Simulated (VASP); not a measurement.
# LuSb (Fm-3m) in VASP: further runs

Runs on LuSb. Level: PBEsol. Tasks: single point.

Everything below comes from runs of VASP 6.6.1. Logs are shortened: lines on timing, memory, paths and dates and some standing lists are left out, and cuts for length are marked.

### 1 The cell of the first run

It takes space group Fm-3m (No. 225, cubic). Conventional cell: a = 6.132 Å, b = 6.132 Å, c = 6.132 Å, α = 90.00°, β = 90.00°, γ = 90.00°. Lu (site symmetry m-3m) has 6 Sb at 3.07 Å within 4.0 Å. Within 4.0 Å of Sb (site symmetry m-3m) lie 6 Lu at 3.07 Å.

### 2 Single point, PBEsol

Input file INCAR:

```
SYSTEM = LuSb
ALGO = Normal
EDIFF = 1E-6
ENCUT = 520
GGA = PS
ISIF = 2
ISMEAR = 0
LASPH = .True.
LCHARG = .True.
LELF = .True.
LREAL = .False.
LVHAR = .True.
LWAVE = .False.
NBANDS = 22
NELM = 60
PREC = Accurate
SIGMA = 0.15
```

Input file KPOINTS:

```
k-points
0
Gamma
  8 8 8
  0 0 0
```

Input file POSCAR:

```
LuSb
1.0
    0.0000000000      3.0661106265      3.0661106265
    3.0661106265      0.0000000000      3.0661106265
    3.0661106265      3.0661106265      0.0000000000
Lu Sb
1 1
Direct
    0.0000000000      0.0000000000      0.0000000000
    0.5000000000      0.5000000000      0.5000000000
```

Potentials or basis: VASP PAW PBE potentials, release 64 (Lu, Sb).

The run is started by

```console
> cat potpaw_PBE.64/Lu/POTCAR potpaw_PBE.64/Sb/POTCAR > POTCAR
> mpirun -np 1 vasp_std > vasp.out
```

OUTCAR:

```text
SYSTEM = LuSb
   EDIFF = 1E-6
   ENCUT = 520
   GGA = PS
   ISIF = 2
   ISMEAR = 0
   LASPH = .True.
   LREAL = .False.
   NELM = 60
   PREC = Accurate

 ion  position               nearest neighbor table
   1  0.000  0.000  0.000-   2 3.07   2 3.07   2 3.07   2 3.07   2 3.07   2 3.07
   2  0.500  0.500  0.500-   1 3.07   1 3.07   1 3.07   1 3.07   1 3.07   1 3.07

  LATTYP: Found a face centered cubic cell.
 ALAT       =     6.1322212530

  Lattice vectors:

 A1 = (   0.0000000000,   3.0661106265,   3.0661106265)
 A2 = (   3.0661106265,   0.0000000000,   3.0661106265)
 A3 = (   3.0661106265,   3.0661106265,   0.0000000000)

Analysis of symmetry for initial positions (statically):
=====================================================================
 Subroutine PRICEL returns:
 Original cell was already a primitive cell.

 Routine SETGRP: Setting up the symmetry group for a
 face centered cubic supercell.

 Subroutine GETGRP returns: Found 48 space group operations
 (whereof 48 operations were pure point group operations)
 out of a pool of 48 trial point group operations.

The static configuration has the point symmetry O_h .

Analysis of symmetry for dynamics (positions and initial velocities):
=====================================================================
 Subroutine PRICEL returns:
 Original cell was already a primitive cell.

 Routine SETGRP: Setting up the symmetry group for a
 face centered cubic supercell.

 Subroutine GETGRP returns: Found 48 space group operations
 (whereof 48 operations were pure point group operations)
 out of a pool of 48 trial point group operations.

The dynamic configuration has the point symmetry O_h .

 Subroutine INISYM returns: Found 48 space group operations
 (whereof 48 operations are pure point group operations),
 and found     1 'primitive' translations

----------------------------------------------------------------------------------------

                                     Primitive cell

  volume of cell :      57.6492

  direct lattice vectors                    reciprocal lattice vectors
     0.000000000  3.066110626  3.066110626    -0.163073046  0.163073046  0.163073046
     3.066110626  0.000000000  3.066110626     0.163073046 -0.163073046  0.163073046
     3.066110626  3.066110626  0.000000000     0.163073046  0.163073046 -0.163073046

  length of vectors
     4.336135232  4.336135232  4.336135232     0.282450801  0.282450801  0.282450801

  position of ions in fractional coordinates (direct lattice)
     0.000000000  0.000000000  0.000000000
     0.500000000  0.500000000  0.500000000

  ion indices of the primitive-cell ions
   primitive index   ion index
                 1           1
                 2           2

----------------------------------------------------------------------------------------

 KPOINTS: k-points

Automatic generation of k-mesh.
 Grid dimensions read from file:
 generate k-points for:    8    8    8

 Generating k-lattice:

  Cartesian coordinates                     Fractional coordinates (reciprocal lattice)
    -0.020384131  0.020384131  0.020384131     0.125000000  0.000000000  0.000000000
     0.020384131 -0.020384131  0.020384131     0.000000000  0.125000000  0.000000000
     0.020384131  0.020384131 -0.020384131     0.000000000  0.000000000  0.125000000

  Length of vectors
     0.035306350  0.035306350  0.035306350

  Shift w.r.t. Gamma in fractional coordinates (k-lattice)
     0.000000000  0.000000000  0.000000000

 Subroutine IBZKPT returns following result:
 ===========================================

 Found     29 irreducible k-points:

 Following reciprocal coordinates:
            Coordinates               Weight
  0.000000  0.000000  0.000000      1.000000
  0.125000  0.000000  0.000000      8.000000
  0.250000  0.000000  0.000000      8.000000
  0.375000  0.000000  0.000000      8.000000
  0.500000  0.000000  0.000000      4.000000
  0.125000  0.125000  0.000000      6.000000
[... 16 lines left out ...]
  0.500000  0.250000  0.125000     48.000000
 -0.375000  0.250000  0.125000     24.000000
 [... further k-points ...]
   k-points           NKPTS =     29   k-points in BZ     NKDIM =     29   number of bands    NBANDS=     22
   number of dos      NEDOS =    301   number of ions     NIONS =      2
   total plane-waves  NPLWV =  32768
   dimension x,y,z NGX =    32 NGY =   32 NGZ =   32
   dimension x,y,z NGXF=    64 NGYF=   64 NGZF=   64
   ions per type =               1   1
   NGX,Y,Z   is equivalent  to a cutoff of  12.27, 12.27, 12.27 a.u.
   NGXF,Y,Z  is equivalent  to a cutoff of  24.54, 24.54, 24.54 a.u.
 SYSTEM =  LuSb
   PREC   = accura    normal or accurate (medium, high low for compatibility)
   ISTART =      0    job   : 0-new  1-cont  2-samecut
   ICHARG =      2    charge: 1-file 2-atom 10-const
   ISPIN  =      1    spin polarized calculation?
   LNONCOLLINEAR =      F non collinear calculations
   LSORBIT =      F    spin-orbit coupling
   LASPH  =      T    aspherical Exc in radial PAW
   ENCUT  =  520.0 eV  38.22 Ry    6.18 a.u.   8.06  8.06  8.06*2*pi/ulx,y,z
   NELM   =     60;   NELMIN=  2; NELMDL= -5     # of ELM steps
   EDIFF  = 0.1E-05   stopping-criterion for ELM
   LREAL  =      F    real-space projection
   EDIFFG = 0.1E-04   stopping-criterion for IOM
   NSW    =      0    number of steps for IOM
   IBRION =     -1    ionic relax: 0-MD 1-quasi-New 2-CG
   NFREE  =      0    steps in history (QN), initial steepest desc. (CG)
   ISIF   =      2    stress and relaxation
   ISYM   =      2    0-nonsym 1-usesym 2-fastsym
   POTIM  = 0.5000    time-step for ionic-motion
   TEBEG  =    0.0;   TEEND  =   0.0 temperature during run
   PSTRESS=    0.0 pullay stress
   NELECT =      30.0000    total number of electrons
   NUPDOWN=      -1.0000    fix difference up-down
   EMIN   =  10.00;   EMAX   =-10.00  energy-range for DOS
   EFERMI =   0.00;   METHOD = LEGACY
   ISMEAR =     0;   SIGMA  =   0.15  broadening in eV -4-tet -1-fermi 0-gaus
   EFERMI_NEDOS =   21; number of points for ismear=-14 and -15
   IALGO  =     38    algorithm
   IMIX   =      4    mixing-type and parameters
     AMIX     =   0.40;   BMIX     =  1.00
     AMIX_MAG =   1.60;   BMIX_MAG =  1.00
  volume/ion in A,a.u.               =      28.82       194.52
  Fermi-wavevector in a.u.,A,eV,Ry     =   1.316793  2.488378 23.591729  1.733943
  Thomas-Fermi vector in A             =   2.446880
   LORBIT       =      0    0 simple, 1 ext, 2 COOP (PROOUT), +10 PAW based schemes
   GGA     = PS    functional components
   LHFCALC =     F    Hartree Fock is set to
   AEXX    =    0.0000 exact exchange contribution
   IVDW    =     0    specifies the selected vdW correction
   LEPSILON=     F    determine dielectric tensor
   LRPA    =     F    only Hartree local field effects (RPA)
 non-spin polarized calculation
 Gauss-broadening in eV      SIGMA  =   0.15
  energy-cutoff  :      520.00
  volume of cell :       57.65
 maximum number of plane-waves:      1588
   NGX = 17   NGY = 17   NGZ = 17

 number of electron      30.0000009 magnetization

 Free energy of the ion-electron system (eV)
  ---------------------------------------------------
  ext. energy  EPLUGINS =         0.00000000
  ---------------------------------------------------
  free energy    TOTEN  =       -11.50605199 eV

  energy without entropy =      -11.50177203  energy(sigma->0) =      -11.50391201

 E-fermi :   4.6035     XC(G=0): -10.2925

 val. band max:        4.5607984012   @ k =   0.1250   0.1250   0.0000
 cond. band min:       4.8074927538   @ k =   0.5000   0.3750   0.0000
 fundamental gap:      0.2466943526
 Fermi energy:         4.6034880692

 k-point     1 :       0.0000    0.0000    0.0000
  band No.  band energies     occupation
      1     -52.0825      2.00000
      2     -22.7155      2.00000
      3     -22.7155      2.00000
      4     -22.7155      2.00000
      5      -5.6798      2.00000
      6      -0.7719      2.00000
[... 14 lines left out ...]
     21       7.9068      0.00000
     22      11.2897      0.00000

 k-point     2 :       0.1250    0.0000    0.0000
  band No.  band energies     occupation
      1     -52.0824      2.00000
      2     -22.7235      2.00000
      3     -22.7160      2.00000
      4     -22.7160      2.00000
      5      -5.5062      2.00000
      6      -0.7731      2.00000
[... 14 lines left out ...]
     21       9.1097      0.00000
     22      11.7844      0.00000

 k-point     3 :       0.2500    0.0000    0.0000
  band No.  band energies     occupation
      1     -52.0821      2.00000
      2     -22.7424      2.00000
      3     -22.7170      2.00000
      4     -22.7170      2.00000
      5      -5.0236      2.00000
      6      -0.7735      2.00000
[... 14 lines left out ...]
     21      10.3923      0.00000
     22      12.0711      0.00000

 k-point     4 :       0.3750    0.0000    0.0000
  band No.  band energies     occupation
      1     -52.0817      2.00000
      2     -22.7611      2.00000
      3     -22.7180      2.00000
      4     -22.7180      2.00000
      5      -4.3884      2.00000
      6      -0.7615      2.00000
[... 14 lines left out ...]
     21      10.3693      0.00000
     22      12.1242      0.00000

 k-point     5 :       0.5000    0.0000    0.0000
  band No.  band energies     occupation
      1     -52.0816      2.00000
      2     -22.7688      2.00000
      3     -22.7184      2.00000
      4     -22.7184      2.00000
      5      -4.0347      2.00000
      6      -0.7527      2.00000
[... 14 lines left out ...]
     21      10.3954      0.00000
     22      12.1899      0.00000

 k-point     6 :       0.1250    0.1250    0.0000
  band No.  band energies     occupation
      1     -52.0823      2.00000
      2     -22.7219      2.00000
      3     -22.7182      2.00000
      4     -22.7182      2.00000
      5      -5.4545      2.00000
      6      -0.7689      2.00000
[... 14 lines left out ...]
     21       9.9087      0.00000
     22      11.9712      0.00000

 k-point     7 :       0.2500    0.1250    0.0000
  band No.  band energies     occupation
      1     -52.0821      2.00000
      2     -22.7361      2.00000
      3     -22.7206      2.00000
      4     -22.7187      2.00000
      5      -5.0936      2.00000
      6      -0.7696      2.00000
[... 324 lines left out ...]
      6      -0.7631      2.00000
[... 14 lines left out ...]
     21      10.2053      0.00000
     22      13.3152      0.00000

 k-point    21 :       0.5000    0.5000    0.0000
  band No.  band energies     occupation
      1     -52.0811      2.00000
      2     -22.7606      2.00000
      3     -22.7342      2.00000
      4     -22.7342      2.00000
      5      -4.2249      2.00000
      6      -0.7636      2.00000
[... 14 lines left out ...]
     21       9.8427      0.00000
     22      14.9094      0.00000

 k-point    22 :       0.3750    0.2500    0.1250
  band No.  band energies     occupation
      1     -52.0818      2.00000
      2     -22.7451      2.00000
      3     -22.7281      2.00000
      4     -22.7195      2.00000
      5      -4.7126      2.00000
      6      -0.7629      2.00000
[... 14 lines left out ...]
     21      10.3946      0.00000
     22      12.3879      0.00000

 k-point    23 :       0.5000    0.2500    0.1250
  band No.  band energies     occupation
      1     -52.0815      2.00000
      2     -22.7557      2.00000
      3     -22.7323      2.00000
      4     -22.7218      2.00000
      5      -4.2512      2.00000
      6      -0.7601      2.00000
[... 14 lines left out ...]
     21      10.5534      0.00000
     22      12.1160      0.00000

 k-point    24 :      -0.3750    0.2500    0.1250
  band No.  band energies     occupation
      1     -52.0814      2.00000
      2     -22.7605      2.00000
      3     -22.7329      2.00000
      4     -22.7235      2.00000
      5      -4.0225      2.00000
      6      -0.7604      2.00000
[... 14 lines left out ...]
     21      10.1673      0.00000
     22      12.7756      0.00000

 [... further k-points ...]

------------------------ aborting loop because EDIFF is reached ----------------------------------------

  FORCE on cell =-STRESS in cart. coord.  units (eV):
  Direction    XX          YY          ZZ          XY          YZ          ZX
  --------------------------------------------------------------------------------------
  -------------------------------------------------------------------------------------
  Total       -1.3126383     -1.3126383     -1.3126383      0.0000000      0.0000000      0.0000000
  in kB      -36.4806201    -36.4806201    -36.4806201      0.0000000      0.0000000      0.0000000
  external PRESSURE =     -36.4806201 kB  Pullay stress =       0.0000000 kB

 VOLUME and BASIS-vectors are now :
 -----------------------------------------------------------------------------
  energy-cutoff  :      520.00
  volume of cell :       57.65
      direct lattice vectors                 reciprocal lattice vectors
     0.000000000  3.066110626  3.066110626    -0.163073046  0.163073046  0.163073046
     3.066110626  0.000000000  3.066110626     0.163073046 -0.163073046  0.163073046
     3.066110626  3.066110626  0.000000000     0.163073046  0.163073046 -0.163073046

 POSITION                                       TOTAL-FORCE (eV/Angst)
 -----------------------------------------------------------------------------------
      0.00000      0.00000      0.00000         0.000000      0.000000     -0.000000
      3.06611      3.06611      3.06611         0.000000      0.000000      0.000000
 -----------------------------------------------------------------------------------
    total drift:                                0.000000     -0.000000     -0.000000

  FREE ENERGIE OF THE ION-ELECTRON SYSTEM (eV)
  ---------------------------------------------------
  free  energy   TOTEN  =       -11.5060519912 eV

  energy  without entropy=      -11.5017720331  energy(sigma->0) =      -11.50391201
```

Run time: 81 s. Hardware: 1 thread of Intel Xeon 8259CL, shared host; peak memory 0.2 GiB.

What came out:

```yaml
Free_energy: -11.5061 eV
Pressure: -3.6 GPa
Band_gap_on_the_k_mesh: zero (bands 15 and 16 overlap by 1.24 eV)
```

Caveat: the cell stands under tension; the PAW data sets were made with another functional, which shifts forces and pressure a little; spin-orbit coupling is left out, which moves the levels of the heavy elements.

### 3 Single point, PBEsol

This run uses another cell than the first one, of 29.57 Å³/atom.

Input file INCAR:

```
SYSTEM = LuSb
PREC = Accurate ; ENCUT = 520
EDIFF = 1E-7 ; ISMEAR = 0
SIGMA = 0.15 ; LREAL = .FALSE.
LASPH = .TRUE. ; NELM = 100
ALGO = Normal ; ISIF = 2
LWAVE = .FALSE. ; LCHARG = .FALSE.
GGA = PS ; NBANDS = 22
```

Input file KPOINTS:

```
Automatic mesh
0
G
  8 8 8
  0 0 0
```

Input file POSCAR:

```
LuSb
1.0
    0.0000000000      3.0924304601      3.0924304601
    3.0924304601      0.0000000000      3.0924304601
    3.0924304601      3.0924304601      0.0000000000
Lu Sb
1 1
Direct
    0.0000000000      0.0000000000      0.0000000000
    0.5000000000      0.5000000000      0.5000000000
```

Potentials or basis: VASP PAW PBE potentials, release 64 (Lu, Sb).

The run is started by

```console
> cat potpaw_PBE.64/Lu/POTCAR potpaw_PBE.64/Sb/POTCAR > POTCAR
> mpirun -np 1 vasp_std > vasp.out
```

It took 2.2 min on 1 thread of Intel Xeon 8259CL, shared host; peak memory 0.23 GiB.

The run converged. Its results:

| Item | Value |
| --- | --- |
| Free energy | -11.4654 eV |
| Pressure | -5.0 GPa |
| Band gap on the k mesh | zero (bands 15 and 16 overlap by 1.13 eV) |

Levels at points of the mesh, in eV from the Fermi level:
| k point | band 13 | band 14 | band 15 | band 16 | band 17 | band 18 |
| --- | --- | --- | --- | --- | --- | --- |
| (0.00, 0.00, 0.00) | 0.73 | 0.73 | 0.73 | 1.20 | 1.20 | 1.20 |
| (0.50, 0.00, 0.00) | -4.71 | -1.75 | -1.75 | 2.95 | 3.10 | 3.10 |
| (0.50, 0.50, 0.00) | -3.23 | -0.92 | -0.92 | -0.40 | 1.36 | 2.74 |

Caveat: the cell stands under tension; the PAW data sets were made with another functional, which shifts forces and pressure a little; spin-orbit coupling is left out, which moves the levels of the heavy elements.

(Part 1 of 2 ends here.)

The gap in the log of VASP goes by the Fermi energy; the results here count the filled bands.